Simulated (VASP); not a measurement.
# LiMg (P4/mmm) in VASP: a series of runs

The runs below take LiMg through single point, with r2SCAN.

All numbers are computed with VASP 6.6.1; they aren't measurements. Logs are shortened: lines on timing, memory, paths and dates and some standing lists are left out, and cuts for length are marked.

### Step 1. The cell of the first run

Symmetry: P4/mmm, No. 123, tetragonal system. Conventional cell: a = 3.415 Å, b = 3.415 Å, c = 3.159 Å, α = 90.00°, β = 90.00°, γ = 90.00°. Within 3.8 Å of Li (site symmetry 4/mmm) lie 8 Mg at 2.89 Å and 6 Li at 3.16 to 3.42 Å. Mg (site symmetry 4/mmm) has 8 Li at 2.89 Å and 6 Mg at 3.16 to 3.42 Å within 3.8 Å.

### Step 2. Single point, r2SCAN (strain -0.0750 x Voigt [0, 0, 1, 0, 0, 0])

Contents of POSCAR:

```
LiMg
1.0
    3.4153260000      0.0000000000      0.0000000000
    0.0000000000      3.4153260000      0.0000000000
    0.0000000000      0.0000000000      3.1591765500
Li Mg
1 1
Direct
    0.0000000000      0.0000000000      0.0000000000
    0.5000000000      0.5000000000      0.5000000000
```

Contents of INCAR.step1:

```
PREC = Accurate
ENCUT = 520
ISMEAR = 0
SIGMA = 0.15
LREAL = F
LASPH = T
NELM = 100
NBANDS = 10
GGA = PE
ALGO = Normal
EDIFF = 1E-4
LWAVE = T
LCHARG = F
```

Contents of INCAR.step2:

```
PREC = Accurate
ENCUT = 520
EDIFF = 1E-6
ISMEAR = 0
SIGMA = 0.15
LREAL = F
LASPH = T
NELM = 100
ALGO = Normal
ISIF = 2
LWAVE = F
LCHARG = F
METAGGA = R2SCAN
LMIXTAU = T
NBANDS = 10
ISTART = 1
```

Contents of KPOINTS:

```
Automatic mesh
0
Gamma
  14 14 14
```

Potentials or basis: VASP PAW PBE potentials, release 64 (Li_sv, Mg).

Started as:

```console
> cat potpaw_PBE.64/Li_sv/POTCAR potpaw_PBE.64/Mg/POTCAR > POTCAR
> cp INCAR.step1 INCAR
> mpirun -np 1 vasp_std > vasp.out
> cp INCAR.step2 INCAR
> mpirun -np 1 vasp_std > vasp.out
```

OUTCAR:

```text
PREC = Accurate
   ENCUT = 520
   EDIFF = 1E-6
   ISMEAR = 0
   LREAL = F
   LASPH = T
   NELM = 100
   ISIF = 2
   METAGGA = R2SCAN
   ISTART = 1

 ion  position               nearest neighbor table
   1  0.000  0.000  0.000-   2 2.89   2 2.89   2 2.89   2 2.89   2 2.89   2 2.89   2 2.89   2 2.89

   2  0.500  0.500  0.500-   1 2.89   1 2.89   1 2.89   1 2.89   1 2.89   1 2.89   1 2.89   1 2.89

  LATTYP: Found a simple tetragonal cell.
 ALAT       =     3.4153260000
 C/A-ratio  =     0.9250000000

  Lattice vectors:

 A1 = (   3.4153260000,   0.0000000000,   0.0000000000)
 A2 = (   0.0000000000,   3.4153260000,   0.0000000000)
 A3 = (   0.0000000000,   0.0000000000,   3.1591765500)

Analysis of symmetry for initial positions (statically):
=====================================================================
 Subroutine PRICEL returns:
 Original cell was already a primitive cell.

 Routine SETGRP: Setting up the symmetry group for a
 simple tetragonal supercell.

 Subroutine GETGRP returns: Found 16 space group operations
 (whereof 16 operations were pure point group operations)
 out of a pool of 16 trial point group operations.

The static configuration has the point symmetry D_4h.

Analysis of symmetry for dynamics (positions and initial velocities):
=====================================================================
 Subroutine PRICEL returns:
 Original cell was already a primitive cell.

 Routine SETGRP: Setting up the symmetry group for a
 simple tetragonal supercell.

 Subroutine GETGRP returns: Found 16 space group operations
 (whereof 16 operations were pure point group operations)
 out of a pool of 16 trial point group operations.

The dynamic configuration has the point symmetry D_4h.

 Subroutine INISYM returns: Found 16 space group operations
 (whereof 16 operations are pure point group operations),
 and found     1 'primitive' translations

----------------------------------------------------------------------------------------

                                     Primitive cell

  volume of cell :      36.8501

  direct lattice vectors                    reciprocal lattice vectors
     3.415326000  0.000000000  0.000000000     0.292797818  0.000000000  0.000000000
     0.000000000  3.415326000  0.000000000     0.000000000  0.292797818  0.000000000
     0.000000000  0.000000000  3.159176550     0.000000000  0.000000000  0.316538181

  length of vectors
     3.415326000  3.415326000  3.159176550     0.292797818  0.292797818  0.316538181

  position of ions in fractional coordinates (direct lattice)
     0.000000000  0.000000000  0.000000000
     0.500000000  0.500000000  0.500000000

  ion indices of the primitive-cell ions
   primitive index   ion index
                 1           1
                 2           2

----------------------------------------------------------------------------------------

 KPOINTS: Automatic mesh

Automatic generation of k-mesh.
 Grid dimensions read from file:
 generate k-points for:   14   14   14

 Generating k-lattice:

  Cartesian coordinates                     Fractional coordinates (reciprocal lattice)
     0.020914130  0.000000000  0.000000000     0.071428571  0.000000000  0.000000000
     0.000000000  0.020914130  0.000000000     0.000000000  0.071428571  0.000000000
     0.000000000  0.000000000  0.022609870     0.000000000  0.000000000  0.071428571

  Length of vectors
     0.020914130  0.020914130  0.022609870

  Shift w.r.t. Gamma in fractional coordinates (k-lattice)
     0.000000000  0.000000000  0.000000000

 Subroutine IBZKPT returns following result:
 ===========================================

 Found    288 irreducible k-points:

 Following reciprocal coordinates:
            Coordinates               Weight
  0.000000  0.000000  0.000000      1.000000
  0.071429  0.000000  0.000000      4.000000
  0.142857  0.000000  0.000000      4.000000
  0.214286  0.000000  0.000000      4.000000
  0.285714  0.000000  0.000000      4.000000
  0.357143  0.000000  0.000000      4.000000
[... 16 lines left out ...]
  0.285714  0.214286  0.000000      8.000000
  0.357143  0.214286  0.000000      8.000000
 [... further k-points ...]
   k-points           NKPTS =    288   k-points in BZ     NKDIM =    288   number of bands    NBANDS=     10
   number of dos      NEDOS =    301   number of ions     NIONS =      2
   total plane-waves  NPLWV =  18816
   dimension x,y,z NGX =    28 NGY =   28 NGZ =   24
   dimension x,y,z NGXF=    56 NGYF=   56 NGZF=   48
   ions per type =               1   1
   NGX,Y,Z   is equivalent  to a cutoff of  13.63, 13.63, 12.63 a.u.
   NGXF,Y,Z  is equivalent  to a cutoff of  27.26, 27.26, 25.26 a.u.
 SYSTEM =  unknown system
   PREC   = accura    normal or accurate (medium, high low for compatibility)
   ISTART =      1    job   : 0-new  1-cont  2-samecut
   ICHARG =      0    charge: 1-file 2-atom 10-const
   ISPIN  =      1    spin polarized calculation?
[... 68 lines left out ...]
      6       8.9999      0.00000
      7       9.5684      0.00000
      8      16.4528      0.00000
      9      19.3242      0.00000
     10      20.2656      0.00000

 k-point     2 :       0.0714    0.0000    0.0000
  band No.  band energies     occupation
      1     -45.3373      2.00000
      2      -3.9520      2.00000
      3       6.2053      0.00000
      4       7.4048      0.00000
      5       8.6848      0.00000
      6       9.6298      0.00000
      7       9.6740      0.00000
      8      16.4838      0.00000
      9      18.1231      0.00000
     10      19.7048      0.00000

 k-point     3 :       0.1429    0.0000    0.0000
  band No.  band energies     occupation
      1     -45.3370      2.00000
      2      -3.7711      2.00000
      3       4.8004      0.00000
      4       7.5927      0.00000
      5       8.9606      0.00000
      6       9.8137      0.00000
      7      11.1884      0.00000
      8      16.5671      0.00000
      9      16.6084      0.00000
     10      18.5813      0.00000

 k-point     4 :       0.2143    0.0000    0.0000
  band No.  band energies     occupation
      1     -45.3365      2.00000
      2      -3.4720      2.00000
      3       3.4730      0.00000
      4       7.9047      0.00000
      5       9.2977      0.00000
      6      10.1183      0.00000
      7      12.7353      0.00000
      8      15.1742      0.00000
      9      16.5516      0.00000
     10      17.3184      0.00000

 k-point     5 :       0.2857    0.0000    0.0000
  band No.  band energies     occupation
      1     -45.3360      2.00000
      2      -3.0605      2.00000
      3       2.2533      0.40690
      4       8.3377      0.00000
      5       9.7435      0.00000
      6      10.5390      0.00000
      7      13.8568      0.00000
      8      14.0637      0.00000
      9      15.7181      0.00000
     10      16.0440      0.00000

 k-point     6 :       0.3571    0.0000    0.0000
  band No.  band energies     occupation
      1     -45.3356      2.00000
      2      -2.5506      2.00000
      3       1.1634      2.00000
      4       8.8828      0.00000
      5      10.2822      0.00000
      6      11.0629      0.00000
      7      12.6757      0.00000
      8      14.6157      0.00000
      9      14.9025      0.00000
     10      14.9512      0.00000
[... 183 lines left out ...]
 k-point    21 :       0.5000    0.1429    0.0000
  band No.  band energies     occupation
      1     -45.3348      2.00000
      2      -1.3830      2.00000
      3      -0.0167      2.00000
      4       8.0500      0.00000
      5       8.2582      0.00000
      6      12.2592      0.00000
      7      13.7055      0.00000
      8      13.7407      0.00000
      9      15.2701      0.00000
     10      16.6063      0.00000

 k-point    22 :       0.2143    0.2143    0.0000
  band No.  band energies     occupation
      1     -45.3357      2.00000
      2      -2.9252      2.00000
      3       3.3059      0.00000
      4       5.0259      0.00000
      5      10.6743      0.00000
      6      11.1500      0.00000
      7      12.6097      0.00000
      8      14.4481      0.00000
      9      17.6544      0.00000
     10      17.7703      0.00000

 k-point    23 :       0.2857    0.2143    0.0000
  band No.  band energies     occupation
      1     -45.3352      2.00000
      2      -2.5079      2.00000
      3       2.5177      0.00089
      4       5.0252      0.00000
      5       9.9678      0.00000
      6      11.1005      0.00000
      7      13.1299      0.00000
      8      15.7308      0.00000
      9      16.5851      0.00000
     10      18.0087      0.00000

 k-point    24 :       0.3571    0.2143    0.0000
  band No.  band energies     occupation
      1     -45.3348      2.00000
      2      -1.9880      2.00000
      3       1.5498      2.00000
      4       5.4421      0.00000
      5       8.8306      0.00000
      6      11.6330      0.00000
      7      13.6908      0.00000
      8      15.4464      0.00000
      9      16.7668      0.00000
     10      17.4940      0.00000

 [... further k-points ...]

------------------------ aborting loop because EDIFF is reached ----------------------------------------

  FORCE on cell =-STRESS in cart. coord.  units (eV):
  Direction    XX          YY          ZZ          XY          YZ          ZX
  --------------------------------------------------------------------------------------
  -------------------------------------------------------------------------------------
  Total        0.4343217      0.4343217      1.0141790      0.0000000      0.0000000      0.0000000
  in kB       18.8835587     18.8835587     44.0947595      0.0000000      0.0000000      0.0000000
  external PRESSURE =      27.2872923 kB  Pullay stress =       0.0000000 kB

 VOLUME and BASIS-vectors are now :
 -----------------------------------------------------------------------------
  energy-cutoff  :      520.00
  volume of cell :       36.85
      direct lattice vectors                 reciprocal lattice vectors
     3.415326000  0.000000000  0.000000000     0.292797818  0.000000000  0.000000000
     0.000000000  3.415326000  0.000000000     0.000000000  0.292797818  0.000000000
     0.000000000  0.000000000  3.159176550     0.000000000  0.000000000  0.316538181

 POSITION                                       TOTAL-FORCE (eV/Angst)
 -----------------------------------------------------------------------------------
      0.00000      0.00000      0.00000         0.000000      0.000000      0.000000
      1.70766      1.70766      1.57959         0.000000      0.000000      0.000000
 -----------------------------------------------------------------------------------
    total drift:                               -0.000000     -0.000000     -0.000000

  FREE ENERGIE OF THE ION-ELECTRON SYSTEM (eV)
  ---------------------------------------------------
  free  energy   TOTEN  =        -6.6152514103 eV

  energy  without entropy=       -6.6076056300  energy(sigma->0) =       -6.61142852
```

It took 3.4 min on 1 thread of AMD EPYC 9R45 (Zen 5), shared host; peak memory 0.21 GiB.

What came out:

* Free energy: -6.6153 eV
* Band gap on the k mesh: zero (an odd number of electrons rules out a gap without spin polarisation)

Caveat: the cell differs from its parent crystal (strain -0.0750 x Voigt [0, 0, 1, 0, 0, 0]); the cutoff is under 1.25 times the usual one of these potentials, so pressure, stress and relaxed cells hold a basis-set (Pulay) error; the PAW data sets were made with another functional, which shifts forces and pressure a little.

### Step 3. Single point, r2SCAN (strain +0.1125 x Voigt [0, 0, 1, 0, 0, 0])

Edit POSCAR of step 2 so:

```diff
@@ -4,3 +4,3 @@
     0.0000000000      3.4153260000      0.0000000000
-    0.0000000000      0.0000000000      3.1591765500
+    0.0000000000      0.0000000000      3.7995501750
 Li Mg
```

Contents of INCAR.step1:

```
SYSTEM = LiMg
PREC     = Accurate       ! precision mode
ENCUT    = 520            ! plane-wave cutoff, eV
ISMEAR   = 0              ! smearing method
SIGMA    = 0.15           ! smearing width, eV
LREAL    = .False.        ! projectors in reciprocal space
LASPH    = .True.         ! aspherical terms in the spheres
NELM     = 80             ! most SCF steps
NBANDS   = 10             ! bands
GGA      = PE             ! functional
ALGO     = Normal         ! electronic algorithm
EDIFF    = 1E-4           ! SCF threshold, eV
LWAVE    = .True.         ! write WAVECAR
LCHARG   = .False.        ! write CHGCAR
```

Contents of INCAR.step2:

```
SYSTEM = LiMg
PREC     = Accurate       ! precision mode
ENCUT    = 520            ! plane-wave cutoff, eV
EDIFF    = 1E-6           ! SCF threshold, eV
ISMEAR   = 0              ! smearing method
SIGMA    = 0.15           ! smearing width, eV
LREAL    = .False.        ! projectors in reciprocal space
LASPH    = .True.         ! aspherical terms in the spheres
NELM     = 80             ! most SCF steps
ALGO     = Normal         ! electronic algorithm
ISIF     = 2              ! what is computed and relaxed
LWAVE    = .False.        ! write WAVECAR
LCHARG   = .False.        ! write CHGCAR
METAGGA  = R2SCAN         ! meta-GGA
LMIXTAU  = .True.       
NBANDS   = 10             ! bands
ISTART   = 1
```

Contents of KPOINTS:

```
Automatic mesh
0
Gamma
  14 14 14
  0 0 0
```

Potentials or basis: VASP PAW PBE potentials, release 64 (Li_sv, Mg).

Started as:

```console
> cat potpaw_PBE.64/Li_sv/POTCAR potpaw_PBE.64/Mg/POTCAR > POTCAR
> cp INCAR.step1 INCAR
> mpirun -np 1 vasp_std > vasp.out
> cp INCAR.step2 INCAR
> mpirun -np 1 vasp_std > vasp.out
```

Wall time 5 min (1 thread of AMD EPYC 9R45 (Zen 5), shared host); peak memory 0.24 GiB.

The run converged. Its results:

```
Free energy            : -6.6138 eV
Band gap on the k mesh : zero (an odd number of electrons rules out a gap without spin polarisation)
```

Levels at points of the mesh, in eV from the Fermi level:
```csv
k point,band 1,band 2,band 3,band 4,band 5,band 6,band 7,band 8
"(0.00, 0.00, 0.00)",-47.87,-5.66,3.57,5.20,6.09,6.09,6.63,11.93
"(0.50, 0.00, 0.00)",-47.87,-3.08,-1.92,6.43,7.17,7.92,8.78,9.66
"(0.50, 0.50, 0.00)",-47.87,-0.20,-0.20,0.93,2.48,9.44,10.16,10.26
"(0.00, 0.00, 0.50)",-47.87,-3.83,-2.30,8.30,8.30,8.55,9.02,9.02
"(0.50, 0.00, 0.50)",-47.87,-0.81,-0.62,0.00,2.10,11.05,11.95,12.02
"(0.50, 0.50, 0.50)",-47.87,2.44,2.44,2.47,2.47,2.51,2.94,4.59
```

Caveat: the cell differs from its parent crystal (strain +0.1125 x Voigt [0, 0, 1, 0, 0, 0]); the cutoff is under 1.25 times the usual one of these potentials, so pressure, stress and relaxed cells hold a basis-set (Pulay) error; the PAW data sets were made with another functional, which shifts forces and pressure a little.

### Step 4. Single point, r2SCAN (strain +0.1500 x Voigt [0, 0, 1, 0, 0, 0])

Edit POSCAR of step 3 so:

```diff
@@ -4,3 +4,3 @@
     0.0000000000      3.4153260000      0.0000000000
-    0.0000000000      0.0000000000      3.7995501750
+    0.0000000000      0.0000000000      3.9276249000
 Li Mg
```

Contents of INCAR.step1:

```
PREC = Accurate
ENCUT = 520
ISMEAR = 0
SIGMA = 0.15
LREAL = F
LASPH = T
NELM = 100
NBANDS = 10
GGA = PE
ALGO = Normal
EDIFF = 1E-4
LWAVE = T
LCHARG = F
```

Contents of INCAR.step2:

```
PREC = Accurate
ENCUT = 520
EDIFF = 1E-6
ISMEAR = 0
SIGMA = 0.15
LREAL = F
LASPH = T
NELM = 100
ALGO = Normal
ISIF = 2
LWAVE = F
LCHARG = F
METAGGA = R2SCAN
LMIXTAU = T
NBANDS = 10
ISTART = 1
```

Contents of KPOINTS:

```
regular mesh
0
Gamma
  14 14 14
```

Started as:

```console
> cat potpaw_PBE.64/Li_sv/POTCAR potpaw_PBE.64/Mg/POTCAR > POTCAR
> cp INCAR.step1 INCAR
> mpirun -np 1 vasp_std > vasp.out
> cp INCAR.step2 INCAR
> mpirun -np 1 vasp_std > vasp.out
```

Run time: 4.4 min. Hardware: 1 thread of AMD EPYC 9R45 (Zen 5), shared host; peak memory 0.25 GiB.

The run converged. Its results:

| Property | Result |
| --- | --- |
| Free energy | -6.5878 eV |
| Band gap on the k mesh | zero (an odd number of electrons rules out a gap without spin polarisation) |

Levels at points of the mesh, in eV from the Fermi level:
| k point | band 1 | band 2 | band 3 | band 4 | band 5 | band 6 | band 7 |
| --- | --- | --- | --- | --- | --- | --- | --- |
| (0.00, 0.00, 0.00) | -47.97 | -5.59 | 3.04 | 4.83 | 6.23 | 6.23 | 6.73 |
| (0.50, 0.00, 0.00) | -47.97 | -2.97 | -1.86 | 5.96 | 6.60 | 7.48 | 8.94 |
| (0.50, 0.50, 0.00) | -47.97 | -0.09 | -0.09 | 1.04 | 2.52 | 9.01 | 9.57 |
| (0.00, 0.00, 0.50) | -47.97 | -3.93 | -2.35 | 8.34 | 8.34 | 8.47 | 8.94 |
| (0.50, 0.00, 0.50) | -47.97 | -0.87 | -0.61 | -0.15 | 2.02 | 11.05 | 11.83 |
| (0.50, 0.50, 0.50) | -47.97 | 2.35 | 2.35 | 2.47 | 2.47 | 2.52 | 2.98 |

Caveat: the cell differs from its parent crystal (strain +0.1500 x Voigt [0, 0, 1, 0, 0, 0]); the cutoff is under 1.25 times the usual one of these potentials, so pressure, stress and relaxed cells hold a basis-set (Pulay) error; the PAW data sets were made with another functional, which shifts forces and pressure a little.

### Step 5. Summary

| cell | gap on the mesh (eV) |
| --- | --- |
| a = 3.415, b = 3.415, c = 3.159 Å, 2 atoms | none |
| a = 3.415, b = 3.415, c = 3.800 Å, 2 atoms | none |
| a = 3.415, b = 3.415, c = 3.928 Å, 2 atoms | none |

Alike in all rows: task single point; level r2SCAN; potentials or basis VASP PAW PBE potentials, release 64 (Li_sv, Mg); no spin polarisation; k mesh 14 × 14 × 14; cutoff (eV) 520; smearing gaussian 0.15 eV.

Caveats: the cutoff is under 1.25 times the usual one of these potentials, so pressure, stress and relaxed cells hold a basis-set (Pulay) error; the PAW data sets were made with another functional, which shifts forces and pressure a little.

Absolute energies hang on the potentials; compare differences alone.
